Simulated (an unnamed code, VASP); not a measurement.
# AlRu: VASP beside the unnamed code

Wanted: the spread between two codes on one cell, functional and k mesh. The cell is taken from a series of runs on this material, whose earlier steps may have relaxed, scaled, displaced or heated it; both programs get it as it stands.

Method: plane waves, with VASP 6.6.1 beside it; PBEsol, in the unnamed code.

## (1) The starting structure

It takes space group P4/mmm (No. 123, tetragonal). Conventional cell: a = 2.916 Å, b = 2.916 Å, c = 3.037 Å, α = 90.00°, β = 90.00°, γ = 90.00°. Al has 8 Ru at 2.56 Å nearest. Ru has 8 Al at 2.56 Å nearest. Farther neighbours are not listed.

Coordinates:

```xyz
2
Lattice="2.9165 0.0000 0.0000 0.0000 2.9165 0.0000 0.0000 0.0000 3.0367" Properties=species:S:1:pos:R:3 pbc="T T T"
Al    0.0000    0.0000    0.0000
Ru    1.4582    1.4582    1.5183
```

## (2) VASP: zone-centre phonons, PBEsol

Second derivatives magnify differences that forces hide, and they need a tight electronic threshold.

Lines of VASP's logs that name or quote its potential files are left out.

INCAR

```
SYSTEM = AlRu
PREC = Accurate
ENCUT = 500
EDIFF = 1E-08
NELM = 120
ISMEAR = 1
SIGMA = 0.2
LREAL = .FALSE.
ALGO = Normal
GGA = PS
NBANDS = 14
LASPH = .TRUE.
LORBIT = 11
LWAVE = .FALSE.
LCHARG = .FALSE.
ISIF = 2
IBRION = 8
GGA_COMPAT = .FALSE.
KPAR = 2
```

POSCAR

```
AlRu
1.0
    2.9164863188      0.0000000000      0.0000000000
    0.0000000000      2.9164863188      0.0000000000
    0.0000000000      0.0000000000      3.0366724801
Al Ru
1 1
Direct
    0.0000000000      0.0000000000      0.0000000000
    0.5000000000      0.5000000000      0.5000000000
```

KPOINTS

```
Automatic mesh
0
Gamma
16 16 16
0 0 0
```

PAW data sets: Al and Ru_pv (PBE family, release 64).

Launch:

```bash
> mpirun -np 2 vasp_std
```

Numbers of over 12 decimals in the logs are rounded to 6 here.

What it wrote:

```text
[banner, memory and clock lines left out]
running    2 mpi-ranks, on    1 nodes
 distrk:  each k-point on    1 cores,    2 groups
 distr:  one band on    1 cores,    1 groups

 POSCAR found type information on POSCAR AlRu
 POSCAR found :  2 types and       2 ions
|                                                                             |
|               ----> ADVICE to this user running VASP <----                  |
|                                                                             |
|     You enforced a specific xc type in the INCAR file but a different       |
|     [... a line on the potential file left out ...]
|     I HOPE YOU KNOW WHAT YOU ARE DOING!                                     |
|                                                                             |

 LDA part: xc-table for (Slater+PW92), standard interpolation
 POSCAR, INCAR and KPOINTS ok, starting setup
 FFT: planning ... GRIDC
 FFT: planning ... GRID_SOFT
 FFT: planning ... GRID
 WAVECAR not read
 entering main loop
       N       E                     dE             d eps       ncg     rms          rms(c)
DAV:   1     0.110960675837E+03    0.11096E+03   -0.92315E+03 11698   0.110E+03
DAV:   2    -0.144557596301E+02   -0.12542E+03   -0.12000E+03 12558   0.316E+02
DAV:   3    -0.162795142718E+02   -0.18238E+01   -0.18128E+01 13896   0.404E+01
DAV:   4    -0.162944860431E+02   -0.14972E-01   -0.14968E-01 14216   0.368E+00
DAV:   5    -0.162947650070E+02   -0.27896E-03   -0.27895E-03 14414   0.441E-01    0.143E+01
DAV:   6    -0.155872177426E+02    0.70755E+00   -0.30063E+00 11772   0.200E+01    0.249E+00
DAV:   7    -0.155125975467E+02    0.74620E-01   -0.22532E-01 12288   0.564E+00    0.228E+00
DAV:   8    -0.154939029160E+02    0.18695E-01   -0.21118E-02 14568   0.117E+00    0.220E-01
DAV:   9    -0.154936940194E+02    0.20890E-03   -0.69508E-04 13940   0.170E-01    0.146E-01
DAV:  10    -0.154936844520E+02    0.95674E-05   -0.37668E-05 14382   0.691E-02    0.164E-02
DAV:  11    -0.154936823471E+02    0.21049E-05   -0.58462E-06 14292   0.280E-02    0.815E-03
DAV:  12    -0.154936821141E+02    0.23300E-06   -0.15097E-07 14512   0.405E-03    0.182E-03
DAV:  13    -0.154936819725E+02    0.14159E-06   -0.73203E-09 10834   0.886E-04    0.270E-04
DAV:  14    -0.154936819646E+02    0.79256E-08   -0.57703E-10 10050   0.245E-04
   1 F= -.15493682E+02 E0= -.15493229E+02  d E =-.135817E-02
 Linear response reoptimize wavefunctions to high precision
DAV:   1    -0.154936819625E+02    0.21132E-08   -0.11666E-10 10770   0.111E-04
DAV:   2    -0.154936819625E+02   -0.90949E-11   -0.26040E-11  9360   0.387E-05
 Linear response DOF=           4
 Linear response progress:
  Degree of freedom:   1/  4
       N       E                     dE             d eps       ncg     rms          rms(c)
RMM:   1    -0.639779772638E-02   -0.63978E-02    0.33028E-03 37821   0.109E+00
RMM:   2    -0.594877664852E-02    0.44902E-03   -0.40018E-04 30764   0.146E-01    0.598E-02
RMM:   3    -0.590793767106E-02    0.40839E-04   -0.14643E-04 30158   0.755E-02    0.290E-02
RMM:   4    -0.597847787015E-02   -0.70540E-04   -0.77322E-05 32268   0.518E-02    0.697E-03
RMM:   5    -0.598495294023E-02   -0.64751E-05   -0.22248E-06 31051   0.141E-02    0.172E-03
RMM:   6    -0.598769879030E-02   -0.27459E-05   -0.15995E-07 35307   0.362E-03    0.754E-04
RMM:   7    -0.598672435954E-02    0.97443E-06   -0.16302E-08 32820   0.103E-03    0.104E-04
RMM:   8    -0.598698491994E-02   -0.26056E-06   -0.21407E-09 34737   0.286E-04    0.629E-05
RMM:   9    -0.598706642066E-02   -0.81501E-07   -0.42114E-10 36378   0.889E-05    0.274E-05
RMM:  10    -0.598707127658E-02   -0.48559E-08   -0.14831E-09 37079   0.273E-05    0.229E-06
 first order change of Fermi-energy   0.13892E-03
 force on displaced ion       1 direction 1 :  -8.611   0.000   0.000
 Linear response progress:
  Degree of freedom:   2/  4
       N       E                     dE             d eps       ncg     rms          rms(c)
RMM:   1    -0.701135110518E-02   -0.70114E-02    0.91642E-03 20829   0.123E+00
RMM:   2    -0.671365914704E-02    0.29769E-03   -0.48736E-04 17221   0.161E-01    0.669E-02
RMM:   3    -0.663797645176E-02    0.75683E-04   -0.23349E-04 16752   0.909E-02    0.308E-02
RMM:   4    -0.671347594986E-02   -0.75499E-04   -0.10596E-04 17860   0.583E-02    0.778E-03
RMM:   5    -0.671893010813E-02   -0.54542E-05   -0.32828E-06 17129   0.168E-02    0.214E-03
RMM:   6    -0.672357273551E-02   -0.46426E-05   -0.32027E-07 19350   0.474E-03    0.898E-04
RMM:   7    -0.672195070512E-02    0.16220E-05   -0.30082E-08 18015   0.133E-03    0.128E-04
RMM:   8    -0.672223077995E-02   -0.28007E-06   -0.17594E-09 19058   0.362E-04    0.926E-05
RMM:   9    -0.672231707062E-02   -0.86291E-07   -0.24303E-10 20278   0.103E-04    0.290E-05
RMM:  10    -0.672232513963E-02   -0.80690E-08    0.33991E-10 19424   0.385E-05    0.353E-06
 first order change of Fermi-energy  -0.15812E-03
 force on displaced ion       1 direction 3 :  -0.000   0.000  -9.155
 Linear response progress:
  Degree of freedom:   3/  4
       N       E                     dE             d eps       ncg     rms          rms(c)
RMM:   1    -0.539702155574E+00   -0.53970E+00    0.36618E+00 21432   0.641E+01
RMM:   2    -0.647390757675E+00   -0.10769E+00   -0.11577E-01 30367   0.302E+00    0.159E-01
RMM:   3    -0.647350421189E+00    0.40336E-04   -0.20968E-03 35460   0.358E-01    0.894E-02
RMM:   4    -0.646664732201E+00    0.68569E-03   -0.22863E-04 35731   0.145E-01    0.226E-02
RMM:   5    -0.646576790248E+00    0.87942E-04   -0.18267E-05 37748   0.364E-02    0.931E-03
RMM:   6    -0.646522002033E+00    0.54788E-04   -0.19579E-06 39032   0.112E-02    0.132E-03
RMM:   7    -0.646519730464E+00    0.22716E-05   -0.39047E-07 38545   0.293E-03    0.468E-04
RMM:   8    -0.646520509141E+00   -0.77868E-06   -0.15202E-07 39175   0.126E-03    0.139E-04
RMM:   9    -0.646521322851E+00   -0.81371E-06   -0.11846E-07 43029   0.483E-04    0.687E-05
RMM:  10    -0.646522655116E+00   -0.13323E-05   -0.48830E-08 40005   0.271E-04    0.212E-05
RMM:  11    -0.646522481554E+00    0.17356E-06   -0.40027E-08 40897   0.173E-04    0.615E-06
RMM:  12    -0.646522455961E+00    0.25594E-07   -0.17856E-08 41499   0.114E-04    0.110E-06
RMM:  13    -0.646522430706E+00    0.25255E-07   -0.17000E-08 44752   0.847E-05    0.645E-07
RMM:  14    -0.646522441665E+00   -0.10960E-07   -0.10672E-08 39967   0.712E-05    0.273E-07
RMM:  15    -0.646522447875E+00   -0.62098E-08   -0.10083E-08 37906   0.646E-05    0.166E-07
 first order change of Fermi-energy   0.79532E-03
 force on displaced ion       2 direction 1 :  -8.618   0.000   0.000
 Linear response progress:
  Degree of freedom:   4/  4
       N       E                     dE             d eps       ncg     rms          rms(c)
RMM:   1    -0.547415104180E+00   -0.54742E+00    0.37909E+00 11965   0.641E+01
RMM:   2    -0.655758518803E+00   -0.10834E+00   -0.11714E-01 16861   0.302E+00    0.169E-01
RMM:   3    -0.655858255761E+00   -0.99737E-04   -0.20993E-03 19620   0.353E-01    0.953E-02
RMM:   4    -0.655306494125E+00    0.55176E-03   -0.23961E-04 19457   0.147E-01    0.224E-02
RMM:   5    -0.655211986066E+00    0.94508E-04   -0.20252E-05 20907   0.376E-02    0.109E-02
RMM:   6    -0.655132251063E+00    0.79735E-04   -0.21062E-06 21122   0.117E-02    0.104E-03
RMM:   7    -0.655131031894E+00    0.12192E-05   -0.38768E-07 21649   0.263E-03    0.354E-04
RMM:   8    -0.655132820588E+00   -0.17887E-05   -0.29502E-07 21774   0.101E-03    0.152E-04
RMM:   9    -0.655133967676E+00   -0.11471E-05   -0.14742E-07 22668   0.503E-04    0.628E-05
RMM:  10    -0.655135136259E+00   -0.11686E-05   -0.52078E-08 22770   0.288E-04    0.153E-05
RMM:  11    -0.655135124129E+00    0.12129E-07   -0.42393E-08 23691   0.166E-04    0.401E-06
RMM:  12    -0.655135072507E+00    0.51623E-07   -0.27639E-08 23179   0.118E-04    0.170E-06
RMM:  13    -0.655135038445E+00    0.34061E-07   -0.17284E-08 23646   0.896E-05    0.102E-06
RMM:  14    -0.655135049881E+00   -0.11435E-07   -0.11936E-08 22971   0.744E-05    0.666E-07
RMM:  15    -0.655135062049E+00   -0.12168E-07   -0.10615E-08 22656   0.663E-05    0.197E-07
RMM:  16    -0.655135059461E+00    0.25879E-08   -0.70006E-09 18965   0.605E-05    0.299E-07
 first order change of Fermi-energy   0.20553E-02
 force on displaced ion       2 direction 3 :  -0.000  -0.000  -9.173
 Linear response finished
```

From OUTCAR (step 2):

```text
ion  position               nearest neighbor table
   1  0.000  0.000  0.000-   2 2.56   2 2.56   2 2.56   2 2.56   2 2.56   2 2.56   2 2.56   2 2.56

  LATTYP: Found a simple tetragonal cell.
 ALAT       =     2.9164863188
 C/A-ratio  =     1.0412092320

 Subroutine GETGRP returns: Found 16 space group operations
 (whereof 16 operations were pure point group operations)

The static configuration has the point symmetry D_4h.

 Found    405 irreducible k-points:

   k-points           NKPTS =    405   k-points in BZ     NKDIM =    405   number of bands    NBANDS=     14

   dimension x,y,z NGX =    24 NGY =   24 NGZ =   24
   dimension x,y,z NGXF=    48 NGYF=   48 NGZF=   48

   ENCUT  =  500.0 eV  36.75 Ry    6.06 a.u.   5.32  5.32  5.54*2*pi/ulx,y,z

   NELECT =      17.0000    total number of electrons

 k-points in reciprocal lattice and weights: Automatic mesh
   0.00000000  0.00000000  0.00000000       0.000
   0.06250000  0.00000000  0.00000000       0.001
   0.12500000  0.00000000  0.00000000       0.001
   0.18750000  0.00000000  0.00000000       0.001
   0.25000000  0.00000000  0.00000000       0.001
   0.31250000  0.00000000  0.00000000       0.001
   0.37500000  0.00000000  0.00000000       0.001
   0.43750000  0.00000000  0.00000000       0.001
   0.50000000  0.00000000  0.00000000       0.000
[...]
0.50000000  0.43750000  0.50000000       0.001
   0.50000000  0.50000000  0.50000000       0.000

 average (electrostatic) potential at core
       1 -67.7033       2 -67.5118

  Total        1.1887962      1.1887962      0.0212227      0.0000000     -0.0000000      0.0000000
  in kB       73.7394949     73.7394949      1.3164196      0.0000000     -0.0000000      0.0000000
  external PRESSURE =      49.5984698 kB  Pullay stress =       0.0000000 kB

  energy-cutoff  :      500.00
  volume of cell :       25.83
      direct lattice vectors                 reciprocal lattice vectors
     2.916486319  0.000000000  0.000000000     0.342878344  0.000000000  0.000000000
     0.000000000  2.916486319  0.000000000     0.000000000  0.342878344  0.000000000
     0.000000000  0.000000000  3.036672480     0.000000000  0.000000000  0.329307822

 POSITION                                       TOTAL-FORCE (eV/Angst)
 -----------------------------------------------------------------------------------
      0.00000      0.00000      0.00000         0.000000      0.000000      0.000000
      1.45824      1.45824      1.51834         0.000000      0.000000      0.000000
 -----------------------------------------------------------------------------------
    total drift:                                0.000000     -0.000000     -0.000000

 Eigenvectors and eigenvalues of the dynamical matrix
 ----------------------------------------------------

   1 f  =   10.252211 THz    64.416544 2PiTHz  341.976960 cm-1    42.399720 meV
             X         Y         Z           dx          dy          dz
      0.000000  0.000000  0.000000    -0.000000    0.000000    0.888243
      1.458243  1.458243  1.518336     0.000000    0.000000   -0.459374

   2 f  =    9.941561 THz    62.464669 2PiTHz  331.614774 cm-1    41.114973 meV
             X         Y         Z           dx          dy          dz
      0.000000  0.000000  0.000000     0.888346    0.000046    0.000000
      1.458243  1.458243  1.518336    -0.459175   -0.000024    0.000000

   3 f  =    9.941561 THz    62.464669 2PiTHz  331.614774 cm-1    41.114973 meV
             X         Y         Z           dx          dy          dz
      0.000000  0.000000  0.000000     0.000046   -0.888346    0.000000
      1.458243  1.458243  1.518336    -0.000024    0.459175    0.000000

   4 f/i=    0.001664 THz     0.010452 2PiTHz    0.055490 cm-1     0.006880 meV
             X         Y         Z           dx          dy          dz
      0.000000  0.000000  0.000000    -0.017188   -0.458853   -0.000000
      1.458243  1.458243  1.518336    -0.033254   -0.887723    0.000000

   5 f/i=    0.001664 THz     0.010452 2PiTHz    0.055490 cm-1     0.006880 meV
             X         Y         Z           dx          dy          dz
      0.000000  0.000000  0.000000     0.458853   -0.017188    0.000000
      1.458243  1.458243  1.518336     0.887723   -0.033254    0.000000

   6 f/i=    0.004019 THz     0.025251 2PiTHz    0.134052 cm-1     0.016620 meV
             X         Y         Z           dx          dy          dz
      0.000000  0.000000  0.000000     0.000000    0.000000   -0.459374
      1.458243  1.458243  1.518336    -0.000000    0.000000   -0.888243

 ELASTIC MODULI CONTR FROM IONIC RELAXATION (kBar)
 Direction    XX          YY          ZZ          XY          YZ          ZX
 --------------------------------------------------------------------------------
 XX           0.0000      0.0000      0.0000      0.0000      0.0000      0.0000
 YY           0.0000      0.0000      0.0000      0.0000      0.0000      0.0000
 ZZ           0.0000      0.0000      0.0000      0.0000      0.0000      0.0000
 XY           0.0000      0.0000      0.0000      0.0000      0.0000      0.0000
 YZ           0.0000      0.0000      0.0000      0.0000      0.0000      0.0000
 ZX           0.0000      0.0000      0.0000      0.0000      0.0000      0.0000
 --------------------------------------------------------------------------------
```

This run has no spin polarisation. Its electron count is odd, so without a moment it is a metal by construction. Energies printed during the response cycles are not total energies of the cell. The PAW data sets were made with PBE, which is usual practice but a small mismatch for other functionals.

(Continued in part 2 of 2.)

[Lines on the potential files, build, host, timing and source positions are cut from VASP's logs without a mark.]

[Logs are printed without paths, hosts, clocks, repeated set-up lines and the standing remarks that a program may print on its own settings, such as how far it seeks lower states.]

[Hosts, paths, dates, database ids (printed as entryN), source tags and the programs' standing remarks are cut or masked in the printed files.]

[VASP runs that did not converge can be left out without a line of their own.]
